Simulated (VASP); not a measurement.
# GaGe3 (I4/mmm) in VASP: further runs

Runs on GaGe3. Level: PBEsol. Tasks: single point.

Program: VASP 6.6.1. These are calculated values, not measurements. Logs are shortened: lines on timing, memory, paths and dates and some standing lists are left out, and cuts for length are marked.

### Step 1. The cell of the first run

Symmetry: I4/mmm, No. 139, tetragonal system. The conventional cell has a = 4.102 Å, b = 4.102 Å, c = 8.864 Å, α = 90.00°, β = 90.00°, γ = 90.00°. Around Ga (site symmetry 4/mmm) lie 12 Ge at 2.90 to 3.02 Å. Around Ge (site symmetry -4m2) lie 8 Ge at 2.90 to 3.02 Å and 4 Ga at 3.02 Å. Ge (site symmetry 4/mmm) has 4 Ga at 2.90 Å and 8 Ge at 3.02 Å as nearest neighbours.

The cell comes from a database or a generator and needn't be the stable form of this composition.

### Step 2. Single point, PBEsol (Sn replaced by Ge, lengths x 0.937, strained and moved within the space group)

INCAR reads:

```
  PREC = Accurate
  ENCUT = 520
  EDIFF = 1E-7
  ISMEAR = 0
  SIGMA = 0.1
  LREAL = F
  LASPH = T
  NELM = 100
  ALGO = Normal
  ISIF = 2
  LWAVE = F
  LCHARG = T
  GGA = PS
  LELF = T
  LVHAR = T
  NBANDS = 36
```

KPOINTS reads:

```
regular mesh
0
Gamma
  6 6 6
```

POSCAR reads:

```
GaGe3
1.0
   -2.0509424258      2.0509424258      4.4321491411
    2.0509424258     -2.0509424258      4.4321491411
    2.0509424258      2.0509424258     -4.4321491411
Ga Ge
1 3
Direct
    0.0000000000      0.0000000000      0.0000000000
    0.7500000000      0.2500000000      0.5000000000
    0.2500000000      0.7500000000      0.5000000000
    0.5000000000      0.5000000000      0.0000000000
```

Potentials or basis: VASP PAW PBE potentials, release 64 (Ga_d, Ge_d).

Launch:

```sh
cat potpaw_PBE.64/Ga_d/POTCAR potpaw_PBE.64/Ge_d/POTCAR > POTCAR
mpirun -np 1 vasp_std > vasp.out
```

OUTCAR:

```text
PREC = Accurate
   ENCUT = 520
   EDIFF = 1E-7
   ISMEAR = 0
   LREAL = F
   LASPH = T
   NELM = 100
   ISIF = 2
   GGA = PS

 ion  position               nearest neighbor table
   1  0.000  0.000  0.000-   4 2.90   4 2.90   4 2.90   4 2.90
   2  0.750  0.250  0.500-   3 2.90   3 2.90   3 2.90   3 2.90
   3  0.250  0.750  0.500-   2 2.90   2 2.90   2 2.90   2 2.90
   4  0.500  0.500  0.000-   1 2.90   1 2.90   1 2.90   1 2.90

  LATTYP: Found a body centered tetragonal cell.
 ALAT       =     4.1018848516
 C/A-ratio  =     2.1610305025

  Lattice vectors:

 A1 = (  -2.0509424258,   2.0509424258,   4.4321491411)
 A2 = (   2.0509424258,  -2.0509424258,   4.4321491411)
 A3 = (   2.0509424258,   2.0509424258,  -4.4321491411)

Analysis of symmetry for initial positions (statically):
=====================================================================
 Subroutine PRICEL returns:
 Original cell was already a primitive cell.

 Routine SETGRP: Setting up the symmetry group for a
 body centered tetragonal supercell.

 Subroutine GETGRP returns: Found 16 space group operations
 (whereof 16 operations were pure point group operations)
 out of a pool of 16 trial point group operations.

The static configuration has the point symmetry D_4h.

Analysis of symmetry for dynamics (positions and initial velocities):
=====================================================================
 Subroutine PRICEL returns:
 Original cell was already a primitive cell.

 Routine SETGRP: Setting up the symmetry group for a
 body centered tetragonal supercell.

 Subroutine GETGRP returns: Found 16 space group operations
 (whereof 16 operations were pure point group operations)
 out of a pool of 16 trial point group operations.

The dynamic configuration has the point symmetry D_4h.

 Subroutine INISYM returns: Found 16 space group operations
 (whereof 16 operations are pure point group operations),
 and found     1 'primitive' translations

----------------------------------------------------------------------------------------

                                     Primitive cell

  volume of cell :      74.5729

  direct lattice vectors                    reciprocal lattice vectors
    -2.050942426  2.050942426  4.432149141     0.000000000  0.243790364  0.112812088
     2.050942426 -2.050942426  4.432149141     0.243790364  0.000000000  0.112812088
     2.050942426  2.050942426 -4.432149141     0.243790364  0.243790364  0.000000000

  length of vectors
     5.296855263  5.296855263  5.296855263     0.268626709  0.268626709  0.344771639

  position of ions in fractional coordinates (direct lattice)
     0.000000000  0.000000000  0.000000000
     0.750000000  0.250000000  0.500000000
     0.250000000  0.750000000  0.500000000
     0.500000000  0.500000000  0.000000000

  ion indices of the primitive-cell ions
   primitive index   ion index
                 1           1
                 2           2
                 3           3
                 4           4

----------------------------------------------------------------------------------------

 KPOINTS: regular mesh

Automatic generation of k-mesh.
 Grid dimensions read from file:
 generate k-points for:    6    6    6

 Generating k-lattice:

  Cartesian coordinates                     Fractional coordinates (reciprocal lattice)
     0.000000000  0.040631727  0.018802015     0.166666667 -0.000000000  0.000000000
     0.040631727  0.000000000  0.018802015    -0.000000000  0.166666667  0.000000000
     0.040631727  0.040631727  0.000000000     0.000000000  0.000000000  0.166666667

  Length of vectors
     0.044771118  0.044771118  0.057461940

  Shift w.r.t. Gamma in fractional coordinates (k-lattice)
     0.000000000  0.000000000  0.000000000

 Subroutine IBZKPT returns following result:
 ===========================================

 Found     30 irreducible k-points:

 Following reciprocal coordinates:
            Coordinates               Weight
  0.000000  0.000000  0.000000      1.000000
  0.166667  0.000000  0.000000      8.000000
  0.333333  0.000000 -0.000000      8.000000
  0.500000  0.000000 -0.000000      4.000000
  0.166667  0.166667 -0.000000      8.000000
  0.333333  0.166667 -0.000000     16.000000
[... 16 lines left out ...]
 -0.333333 -0.333333  0.166667      8.000000
 -0.166667 -0.333333  0.166667      8.000000
 [... further k-points ...]
   k-points           NKPTS =     30   k-points in BZ     NKDIM =     30   number of bands    NBANDS=     36
   number of dos      NEDOS =    301   number of ions     NIONS =      4
   total plane-waves  NPLWV =  64000
   dimension x,y,z NGX =    40 NGY =   40 NGZ =   40
   dimension x,y,z NGXF=    80 NGYF=   80 NGZF=   80
   ions per type =               1   3
   NGX,Y,Z   is equivalent  to a cutoff of  12.55, 12.55, 12.55 a.u.
   NGXF,Y,Z  is equivalent  to a cutoff of  25.11, 25.11, 25.11 a.u.
 SYSTEM =  unknown system
   PREC   = accura    normal or accurate (medium, high low for compatibility)
   ISTART =      0    job   : 0-new  1-cont  2-samecut
   ICHARG =      2    charge: 1-file 2-atom 10-const
   ISPIN  =      1    spin polarized calculation?
   LNONCOLLINEAR =      F non collinear calculations
   LSORBIT =      F    spin-orbit coupling
   LASPH  =      T    aspherical Exc in radial PAW
   ENCUT  =  520.0 eV  38.22 Ry    6.18 a.u.   9.85  9.85  9.85*2*pi/ulx,y,z
   NELM   =    100;   NELMIN=  2; NELMDL= -5     # of ELM steps
   EDIFF  = 0.1E-06   stopping-criterion for ELM
   LREAL  =      F    real-space projection
   EDIFFG = 0.1E-05   stopping-criterion for IOM
   NSW    =      0    number of steps for IOM
   IBRION =     -1    ionic relax: 0-MD 1-quasi-New 2-CG
   NFREE  =      0    steps in history (QN), initial steepest desc. (CG)
   ISIF   =      2    stress and relaxation
   ISYM   =      2    0-nonsym 1-usesym 2-fastsym
   POTIM  = 0.5000    time-step for ionic-motion
   TEBEG  =    0.0;   TEEND  =   0.0 temperature during run
   PSTRESS=    0.0 pullay stress
   NELECT =      55.0000    total number of electrons
   NUPDOWN=      -1.0000    fix difference up-down
   EMIN   =  10.00;   EMAX   =-10.00  energy-range for DOS
   EFERMI =   0.00;   METHOD = LEGACY
   ISMEAR =     0;   SIGMA  =   0.10  broadening in eV -4-tet -1-fermi 0-gaus
   EFERMI_NEDOS =   21; number of points for ismear=-14 and -15
   IALGO  =     38    algorithm
   IMIX   =      4    mixing-type and parameters
     AMIX     =   0.40;   BMIX     =  1.00
     AMIX_MAG =   1.60;   BMIX_MAG =  1.00
  volume/ion in A,a.u.               =      18.64       125.81
  Fermi-wavevector in a.u.,A,eV,Ry     =   1.479115  2.795122 29.766573  2.187781
  Thomas-Fermi vector in A             =   2.593313
   LORBIT       =      0    0 simple, 1 ext, 2 COOP (PROOUT), +10 PAW based schemes
   GGA     = PS    functional components
   LHFCALC =     F    Hartree Fock is set to
   AEXX    =    0.0000 exact exchange contribution
   IVDW    =     0    specifies the selected vdW correction
   LEPSILON=     F    determine dielectric tensor
   LRPA    =     F    only Hartree local field effects (RPA)
 non-spin polarized calculation
 Gauss-broadening in eV      SIGMA  =   0.10
  energy-cutoff  :      520.00
  volume of cell :       74.57
 maximum number of plane-waves:      2032
   NGX = 19   NGY = 19   NGZ = 19

 number of electron      55.0000015 magnetization

 Free energy of the ion-electron system (eV)
  ---------------------------------------------------
  ext. energy  EPLUGINS =         0.00000000
  ---------------------------------------------------
  free energy    TOTEN  =       -17.27078741 eV

  energy without entropy =      -17.25934700  energy(sigma->0) =      -17.26506720

 E-fermi :   6.6049     XC(G=0): -11.4246

 val. band max:        6.5768804693   @ k =   0.5000   0.3333  -0.0000
 cond. band min:       6.6963540586   @ k =   0.1667   0.1667  -0.0000
 fundamental gap:      0.1194735893
 Fermi energy:         6.6049018223

 k-point     1 :       0.0000    0.0000    0.0000
  band No.  band energies     occupation
      1     -18.2403      2.00000
      2     -18.1957      2.00000
      3     -18.1898      2.00000
      4     -18.1713      2.00000
      5     -18.1713      2.00000
      6     -18.1639      2.00000
[... 28 lines left out ...]
     35      14.4690      0.00000
     36      16.2165      0.00000

 k-point     2 :       0.1667    0.0000    0.0000
  band No.  band energies     occupation
      1     -18.2286      2.00000
      2     -18.1923      2.00000
      3     -18.1849      2.00000
      4     -18.1777      2.00000
      5     -18.1749      2.00000
      6     -18.1585      2.00000
[... 28 lines left out ...]
     35      14.8159      0.00000
     36      15.9470      0.00000

 k-point     3 :       0.3333    0.0000   -0.0000
  band No.  band energies     occupation
      1     -18.1967      2.00000
      2     -18.1871      2.00000
      3     -18.1844      2.00000
      4     -18.1704      2.00000
      5     -18.1665      2.00000
      6     -18.1534      2.00000
[... 28 lines left out ...]
     35      12.1009      0.00000
     36      14.9613      0.00000

 k-point     4 :       0.5000    0.0000   -0.0000
  band No.  band energies     occupation
      1     -18.1876      2.00000
      2     -18.1822      2.00000
      3     -18.1562      2.00000
      4     -18.1543      2.00000
      5     -18.1539      2.00000
      6     -18.1536      2.00000
[... 28 lines left out ...]
     35      13.1694      0.00000
     36      14.1101      0.00000

 k-point     5 :       0.1667    0.1667   -0.0000
  band No.  band energies     occupation
      1     -18.2219      2.00000
      2     -18.1943      2.00000
      3     -18.1792      2.00000
      4     -18.1789      2.00000
      5     -18.1768      2.00000
      6     -18.1576      2.00000
[... 655 lines left out ...]
 k-point    22 :      -0.1667    0.5000    0.1667
  band No.  band energies     occupation
      1     -18.1993      2.00000
      2     -18.1900      2.00000
      3     -18.1898      2.00000
      4     -18.1733      2.00000
      5     -18.1685      2.00000
      6     -18.1584      2.00000
[... 28 lines left out ...]
     35      10.6700      0.00000
     36      14.9610      0.00000

 k-point    23 :      -0.3333   -0.3333    0.1667
  band No.  band energies     occupation
      1     -18.2209      2.00000
      2     -18.2020      2.00000
      3     -18.1906      2.00000
      4     -18.1876      2.00000
      5     -18.1751      2.00000
      6     -18.1543      2.00000
[... 28 lines left out ...]
     35      13.8206      0.00000
     36      13.8693      0.00000

 k-point    24 :      -0.1667   -0.3333    0.1667
  band No.  band energies     occupation
      1     -18.2277      2.00000
      2     -18.1987      2.00000
      3     -18.1940      2.00000
      4     -18.1871      2.00000
      5     -18.1833      2.00000
      6     -18.1497      2.00000
[... 28 lines left out ...]
     35      13.3099      0.00000
     36      14.0264      0.00000

 [... further k-points ...]
[... 5 lines left out ...]
  --------------------------------------------------------------------------------------
  -------------------------------------------------------------------------------------
  Total       -0.8804172     -0.8804172      0.6012270      0.0000000     -0.0000000      0.0000000
  in kB      -18.9154996    -18.9154996     12.9171826      0.0000000     -0.0000000      0.0000000
  external PRESSURE =      -8.3046055 kB  Pullay stress =       0.0000000 kB

 VOLUME and BASIS-vectors are now :
 -----------------------------------------------------------------------------
  energy-cutoff  :      520.00
  volume of cell :       74.57
      direct lattice vectors                 reciprocal lattice vectors
    -2.050942426  2.050942426  4.432149141     0.000000000  0.243790364  0.112812088
     2.050942426 -2.050942426  4.432149141     0.243790364  0.000000000  0.112812088
     2.050942426  2.050942426 -4.432149141     0.243790364  0.243790364  0.000000000

 POSITION                                       TOTAL-FORCE (eV/Angst)
 -----------------------------------------------------------------------------------
      0.00000      0.00000      0.00000         0.000000     -0.000000      0.000000
      0.00000      2.05094      2.21607         0.000000     -0.000000     -0.000000
      2.05094      0.00000      2.21607        -0.000000      0.000000     -0.000000
      0.00000      0.00000      4.43215         0.000000     -0.000000      0.000000
 -----------------------------------------------------------------------------------
    total drift:                               -0.000000     -0.000000      0.000000

  FREE ENERGIE OF THE ION-ELECTRON SYSTEM (eV)
  ---------------------------------------------------
  free  energy   TOTEN  =       -17.2707874075 eV

  energy  without entropy=      -17.2593470002  energy(sigma->0) =      -17.26506720
```

Run time: 2.8 min. Hardware: 1 thread of AMD EPYC 7R43 (Zen 3), shared host; peak memory 0.22 GiB.

What came out:

```
Free energy            : -17.2708 eV
Pressure               : -0.8 GPa
Band gap on the k mesh : none (metal or under the smearing width)
```

Levels at points of the mesh, in eV from the Fermi level:
```csv
k point,band 26,band 27,band 28,band 29,band 30,band 31
"(0.00, 0.00, 0.00)",-2.12,-2.12,-1.47,-1.47,0.18,0.49
"(0.50, 0.00, 0.00)",-1.19,-1.16,-0.71,1.77,1.92,2.53
"(0.50, 0.50, 0.00)",-5.24,-0.98,-0.82,-0.21,0.27,6.21
"(0.50, 0.50, 0.50)",-3.59,2.29,2.29,2.57,2.74,3.49
```

Caveat: the k mesh is coarse (spacing up to 0.36 Å⁻¹), so the values aren't converged; the PAW data sets were made with another functional, which shifts forces and pressure a little.

### Step 3. Single point, PBEsol (Sn replaced by Ge, lengths x 0.937, strained and moved within the space group)

INCAR reads:

```
SYSTEM = GaGe3
ALGO = Normal
EDIFF = 1E-6
ENCUT = 520
GGA = PS
ISIF = 2
ISMEAR = 0
LASPH = .TRUE.
LCHARG = .FALSE.
LREAL = .FALSE.
LWAVE = .FALSE.
NBANDS = 36
NELM = 100
PREC = Accurate
SIGMA = 0.1
```

KPOINTS reads:

```
k-points
0
G
  14 14 14
  0 0 0
```

POSCAR is that of step 2.

Potentials or basis: VASP PAW PBE potentials, release 64 (Ga_d, Ge_d).

Launch:

```sh
cat potpaw_PBE.64/Ga_d/POTCAR potpaw_PBE.64/Ge_d/POTCAR > POTCAR
mpirun -np 1 vasp_std > vasp.out
```

It took 19 min on 1 thread of AMD EPYC 7R43 (Zen 3), shared host; peak memory 0.6 GiB.

It converged, with:

| Quantity | Value |
| --- | --- |
| Free energy | -17.3100 eV |
| Pressure | -1.0 GPa |
| Band gap on the k mesh | none (metal or under the smearing width) |

Stress tensor (GPa, compression positive):
```
-1.13  0.00  0.00
 0.00 -1.13  0.00
 0.00  0.00 -0.66
```

Levels at points of the mesh, in eV from the Fermi level:
```
           k point  band 24  band 25  band 26  band 27  band 28  band 29  band 30  band 31  band 32  band 33
(0.00, 0.00, 0.00)    -4.55    -2.55    -2.02    -2.02    -1.40    -1.40     0.27     0.58     4.03     4.03
(0.50, 0.00, 0.00)    -5.91    -1.20    -1.10    -1.07    -0.62     1.86     2.01     2.62     2.64     3.24
(0.50, 0.50, 0.00)    -6.16    -5.46    -5.16    -0.90    -0.73    -0.11     0.36     6.30     7.04     7.48
(0.50, 0.50, 0.50)    -3.72    -3.72    -3.50     2.37     2.37     2.66     2.83     3.59     4.71     5.44
```

Caveat: the PAW data sets were made with another functional, which shifts forces and pressure a little.
